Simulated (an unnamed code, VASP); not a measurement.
## Cross-check of Zn10In18Sn11O59 (amorphous 30In2O3-33ZnO-37SnO2 (mol %)) between VASP and the unnamed code

One calculation is typed for both programs; each brings its own data sets. How far apart do they land? Of the first pair: The structure shown is the end of the unnamed-code relaxation below.

Main program and level: unnamed code; plane waves, with VASP 6.6.1 beside it; PBE.

## 1. The starting structure

The cell holds 98 atoms: 18 In, 10 Zn, 11 Sn and 59 O. Its edges and angles: a = 11.287 Å, b = 10.766 Å, c = 10.952 Å, α = 90.0°, β = 88.2°, γ = 89.7°. As first built, before any earlier steps moved the atoms or strained the cell (in the runner's words): 98 atoms (18 Sc, 10 Zn, 11 Sn, 59 O) placed at random at 4.81 g/cm^3, melted at 5000 K for 10 ps at fixed volume with the Morse and Coulomb pair potential with partial charges (Pedone, Malavasi, Menziani, Cormack and Segre, J. Phys. Chem. B 110, 11780 (2006)). Quenched from 5000 K to 300 K at 100 K/ps and fixed volume, held 10 ps at zero pressure, then minimised at fixed cell. Then Sc was replaced by In and the cell scaled by 1.022 (the potential has no terms for the new elements, so the cell is a start for a DFT relaxation).

## 2. The unnamed code: relaxation, PBE

The unnamed code runs on its PAW soft_1 files.

This run makes the geometry at which the two programs are then compared.

input.yaml reads:

```yaml
crystal:
  lattice:
    - [11.28577, 0.02599, 0.17261]
    - [0.02625, 10.76595, -0.00427]
    - [0.17434, -0.00427, 10.95075]
  atoms:
    - { symbol: In, position: [0.18179, 0.99805, 0.19805] }
    - { symbol: In, position: [0.25004, 0.0929, 0.86037] }
    - { symbol: In, position: [0.70728, 0.1836, 0.53062] }
    - { symbol: In, position: [0.77009, 0.29743, 0.01042] }
    - { symbol: In, position: [0.81067, 0.51597, 0.27946] }
    - { symbol: In, position: [0.42321, 0.14983, 0.58593] }
    - { symbol: In, position: [0.46001, 0.01889, 0.29196] }
    - { symbol: In, position: [0.61493, 0.60593, 0.07749] }
    - { symbol: In, position: [0.10627, 0.67599, 0.43699] }
    - { symbol: In, position: [0.16278, 0.80815, 0.91365] }
    - { symbol: In, position: [0.46542, 0.8454, 0.03473] }
    - { symbol: In, position: [0.29428, 0.7084, 0.21543] }
    - { symbol: In, position: [0.85195, 0.70348, 0.5757] }
    - { symbol: In, position: [0.70728, 0.86358, 0.27223] }
    - { symbol: In, position: [0.27539, 0.52255, 0.92937] }
    - { symbol: In, position: [0.1834, 0.38151, 0.67942] }
    - { symbol: In, position: [0.7064, 0.00938, 0.77384] }
    - { symbol: In, position: [0.974, 0.77416, 0.15157] }
    - { symbol: Zn, position: [0.91409, 0.98088, 0.49816] }
    - { symbol: Zn, position: [0.58284, 0.09222, 0.02152] }
    - { symbol: Zn, position: [0.92598, 0.42979, 0.55001] }
    - { symbol: Zn, position: [0.05725, 0.30395, 0.95623] }
    - { symbol: Zn, position: [0.62181, 0.66558, 0.79085] }
    - { symbol: Zn, position: [0.43128, 0.90296, 0.76965] }
    - { symbol: Zn, position: [0.99776, 0.15727, 0.68535] }
    - { symbol: Zn, position: [0.97271, 0.01976, 0.95585] }
    - { symbol: Zn, position: [0.32042, 0.43537, 0.40792] }
    - { symbol: Zn, position: [0.811, 0.79583, 0.91514] }
    - { symbol: Sn, position: [0.50186, 0.34318, 0.81268] }
    - { symbol: Sn, position: [0.16929, 0.89419, 0.62712] }
[... 62 atom lines left out ...]
    - { symbol: O, position: [0.63408, 0.22889, 0.89765] }
    - { symbol: O, position: [0.38378, 0.20741, 0.78137] }
    - { symbol: O, position: [0.19539, 0.5328, 0.5515] }
    - { symbol: O, position: [0.55379, 0.96926, 0.88511] }
    - { symbol: O, position: [0.96933, 0.57442, 0.16217] }
    - { symbol: O, position: [0.75224, 0.68817, 0.19633] }
kpoints:
  mp_grid: { grid: [1, 1, 1] }
hamiltonian:
  xc: pbe
  pseudopotentials: { kind: paw, paw: { folder: soft_1 } }
scf:
  occupations: { method: gaussian, width: 0.05 }
output:
  forces: true
  eigenvalues: true
  stress: true
relax:
  f_tol: 0.05
  max_steps: 70
```

On the command line:

```bash
$ dft run input.yaml --threads 4 --pin off --max-ram 8192MiB --backend cpu --events-out ev --progress --plain --runs-dir out
```

Numbers of over 12 decimals in the logs are rounded to 6 here.

The program printed:

```text
Warning: output.stress: scf.convergence.dr2_threshold = 1e-7 eV (the SCF's general default) is looser than the 9.8e-9 eV advised for a printed stress (1e-10 eV for each atom of the cell: 98). What an SCF threshold leaves in a stress goes as its square root, and in the free energy as the threshold itself, and one threshold admits the most on a small cell: [figures from the program's tests cut] Every solve of this run  [...]
Engine: dft, aarch64-unknown-linux-gnu
Pseudopotentials: kind: paw
Pseudopotential: In, paw, valence charge 13, recommended cutoff 420 eV (normal), soft_1/In.paw
Pseudopotential: Zn, paw, valence charge 12, recommended cutoff 420 eV (normal), soft_1/Zn.paw
Pseudopotential: Sn, paw, valence charge 14, recommended cutoff 420 eV (normal), soft_1/Sn.paw
Pseudopotential: O, paw, valence charge 6, recommended cutoff 420 eV (normal), soft_1/O.paw
Functional definition: PBE
  parameter kappa = 0.804
  parameter beta = 0.066725
  exchange = pbe_x(kappa = kappa, mu = beta*pi^2/3)
  correlation = pbe_c(beta = beta)
Crystal: 98 atoms, lattice volume = 1330.207 Å³
Basis set: ecut = 420 eV, 26005 PW (Γ), exchange–correlation on 160×144×150 points (8 copies of the dense FFT grid, shifted against one another)
Bands: 529, of which v1, the nominal top of the filled ones, is band 431 counted from 1 (430 counted from 0)
Symmetry: 1 space group operations
Space group: P1 (ITA 1), of the structure as read, at distance tolerance 1.1e-4 Å
k-points: 1
Non-local potential: In, projectors of the file, l = 0: 2, l = 1: 2, l = 2: 2, l = 3: 1
Non-local potential: Zn, projectors of the file, l = 0: 2, l = 1: 2, l = 2: 3, l = 3: 1
Non-local potential: Sn, projectors of the file, l = 0: 2, l = 1: 2, l = 2: 2, l = 3: 1
Non-local potential: O, projectors of the file, l = 0: 2, l = 1: 2, l = 2: 1
PAW form: soft (Blöchl's): semilocal exchange-correlation on the pseudo side does not see the compensation charge
PAW one-centre angular grid: In, 590 points (default); XC on 64 Gauss nodes
PAW one-centre angular grid: Zn, 590 points (default); XC on 64 Gauss nodes
PAW one-centre angular grid: Sn, 590 points (default); XC on 64 Gauss nodes
PAW one-centre angular grid: O, 110 points (default); XC on 64 Gauss nodes
Initial density: superposition of atomic densities (chi_scale 0.1, normalization cell, long waves kept (reshape's long-wave potential 0.68 eV rms))
Initial wavefunctions: pseudopotential atomic-orbital guess
Functional: x = pbe(κ = 0.804, μ = 0.219515), c = pbe(β = 0.066725)
SCF iter   1: F=—  HF=-233708.830577 eV  |F-HF|=—  |Δ(HF+E_count)|=         —  Δρ=7.61e-2  dr2=7.23e1  ethr=3.10e-3  ⟨swp⟩=6.0  Hψ=2165  notcnv=0  defer=19
preconditioner: auto → LDOS  [insulator: Δε(μ)=0.096 eV  Ē_g=16.486 eV  σ=0.050 eV  W_gap=0.83  n_scr=374 (ndim 8)  ℏωp=29.9 eV  f_vac=0.025  D(μ)=19.60/eV (n_scr^D=88)  ε∞_Penn≈4.3  β→1.0]
SCF iter   2: F=—  HF=-233712.295508 eV  |F-HF|=—  |Δ(HF+E_count)|=    3.46e0  Δρ=9.96e-2  dr2=8.27e1  ethr=3.10e-3  ⟨swp⟩=3.0  Hψ=1136  notcnv=0  defer=91
preconditioner: auto → Resta (q_TF=auto, 2.538 Å⁻¹)  ε∞=4.8  [insulator: Δε(μ)=0.216 eV  Ē_g=15.296 eV  σ=0.050 eV  W_gap=1.00  n_scr=374 (ndim 8)  ℏωp=29.9 eV  f_vac=0.064  D(μ)=0.43/eV (n_scr^D=0)  ε∞_Penn≈4.8  β→0.5]
SCF iter   3: F=—  HF=-233691.972005 eV  |F-HF|=—  |Δ(HF+E_count)|=    2.03e1  Δρ=2.28e-2  dr2=5.31e0  ethr=3.10e-3  ⟨swp⟩=4.0  Hψ=1010  notcnv=0  defer=91
SCF iter   4: F=—  HF=-233690.921080 eV  |F-HF|=—  |Δ(HF+E_count)|=    1.05e0  Δρ=8.63e-3  dr2=1.14e0  ethr=6.16e-4  ⟨swp⟩=2.0  Hψ=934  notcnv=0  defer=91
SCF iter   5: F=—  HF=-233690.818539 eV  |F-HF|=—  |Δ(HF+E_count)|=   1.03e-1  Δρ=3.26e-3  dr2=1.62e-1  ethr=1.32e-4  ⟨swp⟩=2.0  Hψ=826  notcnv=0  defer=91
SCF iter   6: F=—  HF=-233690.828926 eV  |F-HF|=—  |Δ(HF+E_count)|=   1.04e-2  Δρ=1.30e-3  dr2=2.50e-2  ethr=1.88e-5  ⟨swp⟩=2.0  Hψ=779  notcnv=0  defer=91
SCF iter   7: F=—  HF=-233690.833712 eV  |F-HF|=—  |Δ(HF+E_count)|=   4.79e-3  Δρ=8.34e-4  dr2=8.41e-3  ethr=2.90e-6  ⟨swp⟩=2.0  Hψ=854  notcnv=0  defer=91
[...]
--- Relaxed structure (3 steps of the walk, 3 accepted, 0 SCFs on fresh bases) ---
  F+E_penalty+E_count = -233690.86620961 eV   max|allowed force component| = 4.621e-2 eV/Å
  atoms:
    - { symbol: In, position: [0.182399, 0.997927, 0.198300] }
    - { symbol: In, position: [0.250572, 0.093038, 0.859944] }
    - { symbol: In, position: [0.707145, 0.183122, 0.530629] }
    - { symbol: In, position: [0.769907, 0.297808, 0.010379] }
    - { symbol: In, position: [0.811184, 0.515340, 0.279838] }
    - { symbol: In, position: [0.422996, 0.150635, 0.586039] }
    - { symbol: In, position: [0.459589, 0.018430, 0.291837] }
    - { symbol: In, position: [0.615142, 0.606980, 0.078809] }
    - { symbol: In, position: [0.106171, 0.675703, 0.437222] }
    - { symbol: In, position: [0.163460, 0.808280, 0.913748] }
    - { symbol: In, position: [0.465368, 0.845658, 0.034617] }
    - { symbol: In, position: [0.294024, 0.707957, 0.214580] }
    - { symbol: In, position: [0.851799, 0.703574, 0.575025] }
    - { symbol: In, position: [0.707775, 0.864479, 0.271835] }
    - { symbol: In, position: [0.273032, 0.520902, 0.928908] }
    - { symbol: In, position: [0.182340, 0.382070, 0.678878] }
    - { symbol: In, position: [0.706676, 0.00877773, 0.773982] }
    - { symbol: In, position: [0.975497, 0.774906, 0.152042] }
    - { symbol: Zn, position: [0.914168, 0.980792, 0.498694] }
    - { symbol: Zn, position: [0.582668, 0.092324, 0.021525] }
    - { symbol: Zn, position: [0.924391, 0.428922, 0.550558] }
    - { symbol: Zn, position: [0.056663, 0.303848, 0.955974] }
    - { symbol: Zn, position: [0.622458, 0.665641, 0.791014] }
    - { symbol: Zn, position: [0.431329, 0.903726, 0.768916] }
    - { symbol: Zn, position: [0.997942, 0.157289, 0.684832] }
    - { symbol: Zn, position: [0.973136, 0.019266, 0.955672] }
    - { symbol: Zn, position: [0.320094, 0.435053, 0.408220] }
    - { symbol: Zn, position: [0.812083, 0.795639, 0.914885] }
    - { symbol: Sn, position: [0.500940, 0.343255, 0.812994] }
    - { symbol: Sn, position: [0.169315, 0.894344, 0.627114] }
    - { symbol: Sn, position: [0.335055, 0.638951, 0.619235] }
    - { symbol: Sn, position: [0.580112, 0.302894, 0.255204] }
    - { symbol: Sn, position: [0.154808, 0.184565, 0.433094] }
    - { symbol: Sn, position: [0.324405, 0.290038, 0.127051] }
    - { symbol: Sn, position: [0.613687, 0.830909, 0.551127] }
    - { symbol: Sn, position: [0.937541, 0.558660, 0.864739] }
    - { symbol: Sn, position: [0.610985, 0.466774, 0.554695] }
    - { symbol: Sn, position: [0.889732, 0.139207, 0.230626] }
    - { symbol: Sn, position: [0.080652, 0.442527, 0.224998] }
    - { symbol: O, position: [0.782703, 0.854669, 0.462700] }
    - { symbol: O, position: [0.222481, 0.743580, 0.737602] }
    - { symbol: O, position: [0.012883, 0.813564, 0.556777] }
    - { symbol: O, position: [0.591120, 0.020950, 0.613081] }
    - { symbol: O, position: [0.675898, 0.642430, 0.531060] }
    - { symbol: O, position: [0.674293, 0.429865, 0.124579] }
    - { symbol: O, position: [0.915685, 0.562694, 0.685575] }
    - { symbol: O, position: [0.083771, 0.048525, 0.550588] }
    - { symbol: O, position: [0.285406, 0.275542, 0.532165] }
    - { symbol: O, position: [0.115845, 0.226654, 0.799964] }
    - { symbol: O, position: [0.657282, 0.427307, 0.367938] }
    - { symbol: O, position: [0.240797, 0.676084, 0.030959] }
    - { symbol: O, position: [0.206013, 0.556588, 0.304089] }
    - { symbol: O, position: [0.261951, 0.776250, 0.500437] }
    - { symbol: O, position: [0.722709, 0.807398, 0.711578] }
    - { symbol: O, position: [0.868107, 0.938392, 0.201100] }
    - { symbol: O, position: [0.173073, 0.395417, 0.066939] }
    - { symbol: O, position: [0.236424, 0.144163, 0.055385] }
    - { symbol: O, position: [0.826682, 0.107895, 0.401650] }
    - { symbol: O, position: [0.547763, 0.171493, 0.396459] }
    - { symbol: O, position: [0.597107, 0.490822, 0.747214] }
    - { symbol: O, position: [0.324797, 0.916452, 0.916602] }
    - { symbol: O, position: [0.933349, 0.574181, 0.429397] }
    - { symbol: O, position: [0.044502, 0.297953, 0.558385] }
[...]
- { symbol: O, position: [0.766761, 0.364665, 0.569232] }
    - { symbol: O, position: [0.475194, 0.692045, 0.178584] }
    - { symbol: O, position: [0.633253, 0.230242, 0.898856] }
    - { symbol: O, position: [0.384130, 0.207348, 0.781319] }
    - { symbol: O, position: [0.196465, 0.533322, 0.551231] }
    - { symbol: O, position: [0.553979, 0.969438, 0.884586] }
    - { symbol: O, position: [0.969620, 0.575122, 0.163769] }
    - { symbol: O, position: [0.751129, 0.687526, 0.197852] }
```

Run time: 74 s. Hardware: 4 threads of Arm Neoverse V2, shared host; peak memory 2.2 GiB.

## 3. VASP: single point, PBE, relaxed atoms in a fixed cell, pair 1

The same cell, functional, mesh and smearing now go to VASP, with its own data sets.

Lines of VASP's logs that name or quote its potential files are left out.

INCAR reads:

```
SYSTEM = Zn10In18Sn11O59
PREC = Accurate
ENCUT = 600
EDIFF = 1E-06
NELM = 120
ISMEAR = 0
SIGMA = 0.05
LREAL = Auto
ALGO = Normal
GGA = PE
NBANDS = 504
LORBIT = 11
LWAVE = .FALSE.
LCHARG = .FALSE.
ISIF = 2
LASPH = .TRUE.
GGA_COMPAT = .FALSE.
EFERMI = MIDGAP
NCORE = 2
```

POSCAR reads:

```
Zn10In18Sn11O59
1.0
   11.2857700000      0.0259900000      0.1726100000
    0.0262500000     10.7659500000     -0.0042700000
    0.1743400000     -0.0042700000     10.9507500000
In Zn Sn O
18 10 11 59
Direct
    0.1824000000      0.9979300000      0.1983000000
    0.2505700000      0.0930400000      0.8599400000
    0.7071400000      0.1831200000      0.5306300000
    0.7699100000      0.2978100000      0.0103800000
    0.8111800000      0.5153400000      0.2798400000
    0.4230000000      0.1506300000      0.5860400000
    0.4595900000      0.0184300000      0.2918400000
    0.6151400000      0.6069800000      0.0788100000
    0.1061700000      0.6757000000      0.4372200000
    0.1634600000      0.8082800000      0.9137500000
    0.4653700000      0.8456600000      0.0346200000
    0.2940200000      0.7079600000      0.2145800000
    0.8518000000      0.7035700000      0.5750200000
    0.7077700000      0.8644800000      0.2718300000
    0.2730300000      0.5209000000      0.9289100000
    0.1823400000      0.3820700000      0.6788800000
    0.7066800000      0.0087800000      0.7739800000
    0.9755000000      0.7749100000      0.1520400000
    0.9141700000      0.9807900000      0.4986900000
    0.5826700000      0.0923200000      0.0215200000
    0.9243900000      0.4289200000      0.5505600000
    0.0566600000      0.3038500000      0.9559700000
    0.6224600000      0.6656400000      0.7910100000
    0.4313300000      0.9037300000      0.7689200000
    0.9979400000      0.1572900000      0.6848300000
    0.9731400000      0.0192700000      0.9556700000
    0.3200900000      0.4350500000      0.4082200000
    0.8120800000      0.7956400000      0.9148900000
    0.5009400000      0.3432500000      0.8129900000
    0.1693100000      0.8943400000      0.6271100000
[... 62 atom lines left out ...]
    0.6332500000      0.2302400000      0.8988600000
    0.3841300000      0.2073500000      0.7813200000
    0.1964600000      0.5333200000      0.5512300000
    0.5539800000      0.9694400000      0.8845900000
    0.9696200000      0.5751200000      0.1637700000
    0.7511300000      0.6875300000      0.1978500000
```

KPOINTS reads:

```
Automatic mesh
0
Gamma
1 1 1
0 0 0
```

PAW data sets: In_d, Zn, Sn_d and O (PBE family, release 64).

On the command line:

```bash
$ mpirun -np 8 vasp_gam
```

The program printed:

```text
[banner, memory and clock lines left out]
running    8 mpi-ranks, on    1 nodes
[...]
LDA part: xc-table for (Slater+PW92), standard interpolation
 POSCAR, INCAR and KPOINTS ok, starting setup
[...]
entering main loop
       N       E                     dE             d eps       ncg     rms          rms(c)
DAV:   1     0.230078182918E+05    0.23008E+05   -0.38833E+05  1008   0.313E+03
DAV:   2     0.605415073572E+04   -0.16954E+05   -0.16253E+05  1008   0.982E+02
DAV:   3     0.538743308222E+03   -0.55154E+04   -0.52245E+04  1016   0.412E+02
DAV:   4    -0.542737298859E+03   -0.10815E+04   -0.10433E+04  1160   0.183E+02
[...]
DAV:  18    -0.531418913770E+03    0.99301E-06   -0.13035E-04  1384   0.311E-02    0.413E-02
DAV:  19    -0.531418916448E+03   -0.26782E-05   -0.38547E-05  1456   0.208E-02    0.216E-02
DAV:  20    -0.531418916041E+03    0.40710E-06   -0.99853E-06  1192   0.159E-02
   1 F= -.53141892E+03 E0= -.53141892E+03  d E =-.221910E-06
```

Parts of OUTCAR (step 3):

```text
  FREE ENERGIE OF THE ION-ELECTRON SYSTEM (eV)
  ---------------------------------------------------
  free  energy   TOTEN  =      -531.4189160413 eV

  energy  without entropy=     -531.4189158194  energy(sigma->0) =     -531.41891593

[... 1 further part left out ...]
```

The run ends at a pressure of -0.74 GPa, with forces up to 0.11 eV/Å.

## 4. Comparison

Known differences besides the potentials themselves: the cutoff is 420 eV in the unnamed code and 600 eV in VASP (PREC = Accurate, projectors in real space). Total energies have different zeros and are not compared.

The two programs side by side:

```tsv
quantity	unnamed code	VASP	difference
pressure (GPa)	-1.10	-0.74	-0.36
gap on the k mesh (eV)	0.375	0.353	+0.022
```

Forces on 7 of the 98 atoms, those with the largest forces and the largest differences (eV/Å; atoms numbered as in POSCAR):

```tsv
atom	unnamed code x, y, z	VASP x, y, z
Sn31	0.003, 0.017, 0.045	0.026, 0.027, 0.060
O53	0.012, 0.014, -0.018	0.044, 0.034, -0.054
O65	0.027, 0.002, 0.001	-0.015, 0.105, 0.012
O81	-0.015, -0.015, 0.001	-0.044, -0.048, 0.006
O89	0.044, 0.005, -0.020	-0.006, -0.099, 0.006
O95	0.000, -0.018, -0.014	-0.038, -0.027, -0.037
O97	-0.025, 0.030, -0.010	-0.042, 0.054, -0.041
```

The forces differ by 19 meV/Å r.m.s., which is 83.7 % of the r.m.s. force of 0.022 eV/Å (both taken over all components). A gap on the mesh is an upper bound, since the band edges may lie between its points. VASP's last cycles still show a density residual of 2e-03, so its state may not be settled.

## 5. VASP: single point, PBE, pair 2

A single point takes one fixed geometry, so differences don't come from the geometry; what else differs is listed under the comparison. The cell compared in this pair holds 1310.28 Å³, against 1330.21 Å³ for the pair before.

INCAR: that of step 3 with these lines changed.

```diff
@@ -2,3 +2,3 @@
 PREC = Accurate
-ENCUT = 600
+ENCUT = 520
 EDIFF = 1E-06
```

POSCAR reads:

```
Zn10In18Sn11O59
1.0
   10.9426200000      0.0000000000      0.0000000000
    0.0000000000     10.9426200000      0.0000000000
    0.0000000000      0.0000000000     10.9426200000
In Zn Sn O
18 10 11 59
Direct
    0.1868200000      0.0059600000      0.1924800000
    0.2492000000      0.0866400000      0.8596100000
    0.7059200000      0.1863200000      0.5283600000
    0.7762300000      0.2932800000      0.0121200000
    0.8100500000      0.5173700000      0.2754300000
    0.4254200000      0.1379100000      0.6069900000
    0.4647800000      0.0180000000      0.2888300000
    0.6182500000      0.6081100000      0.0704200000
    0.1074900000      0.6751900000      0.4365600000
    0.1584500000      0.8103600000      0.9168200000
    0.4611900000      0.8448800000      0.0397300000
    0.2882500000      0.7175900000      0.2179100000
    0.8529300000      0.7044600000      0.5637400000
    0.7021700000      0.8522400000      0.2830900000
    0.2735800000      0.5211800000      0.9332600000
    0.1827000000      0.3776600000      0.6790100000
    0.6929400000      0.0529500000      0.7883800000
    0.9724400000      0.7815100000      0.1436700000
    0.9057200000      0.9899300000      0.5051900000
    0.6022600000      0.0782200000      0.0390600000
    0.9333500000      0.4435800000      0.5568400000
    0.0550800000      0.3069800000      0.9520100000
    0.6225800000      0.6620300000      0.7914500000
    0.4333400000      0.8888500000      0.7822600000
    0.9996700000      0.1616500000      0.6721600000
    0.9860700000      0.0279300000      0.9443900000
    0.3225900000      0.4437700000      0.3905900000
    0.8140000000      0.8076700000      0.8773500000
    0.5033300000      0.3447700000      0.8095800000
    0.1669900000      0.8904800000      0.6291000000
[... 62 atom lines left out ...]
    0.6469000000      0.2261200000      0.8862700000
    0.3923400000      0.1973400000      0.7978600000
    0.1802000000      0.5356000000      0.5618900000
    0.5595000000      0.9644900000      0.8961100000
    0.9735700000      0.5859100000      0.1569800000
    0.7384400000      0.6815200000      0.2080600000
```

KPOINTS is that of step 3.

On the command line:

```bash
$ mpirun -np 8 vasp_gam
```

The program printed:

```text
[... set-up lines as in an earlier step ...]
 entering main loop
       N       E                     dE             d eps       ncg     rms          rms(c)
DAV:   1     0.217652212321E+05    0.21765E+05   -0.35526E+05  1008   0.288E+03
DAV:   2     0.553417208529E+04   -0.16231E+05   -0.15574E+05  1008   0.901E+02
DAV:   3     0.423346566636E+03   -0.51108E+04   -0.48394E+04  1008   0.388E+02
DAV:   4    -0.554284114910E+03   -0.97763E+03   -0.94431E+03  1184   0.171E+02
[...]
DAV:  19    -0.528931953064E+03    0.39392E-05   -0.76301E-05  1400   0.349E-02    0.154E-02
DAV:  20    -0.528931954700E+03   -0.16363E-05   -0.17820E-05  1096   0.210E-02    0.807E-03
DAV:  21    -0.528931955556E+03   -0.85645E-06   -0.98366E-06   944   0.862E-03
   1 F= -.52893196E+03 E0= -.52893164E+03  d E =-.630526E-03
```

Hardware: 8 MPI ranks of AMD EPYC 7R43 (Zen 3), shared host.

Parts of OUTCAR (step 5):

```text
  FREE ENERGIE OF THE ION-ELECTRON SYSTEM (eV)
  ---------------------------------------------------
  free  energy   TOTEN  =      -528.9319555564 eV

  energy  without entropy=     -528.9313250307  energy(sigma->0) =     -528.93164029

[... 1 part as in an earlier step ...]
```

The run ends at a pressure of 2.15 GPa, with forces up to 1.2 eV/Å.

[end of part 1 of 2]

[Lines on the potential files, build, host, timing and source positions are cut from VASP's logs without a mark.]

[Logs are printed without paths, hosts, clocks, repeated set-up lines and the standing remarks that a program may print on its own settings, such as how far it seeks lower states.]

[Hosts, paths, dates, database ids (printed as entryN), source tags and the programs' standing remarks are cut or masked in the printed files.]

[VASP runs that did not converge can be left out without a line of their own.]
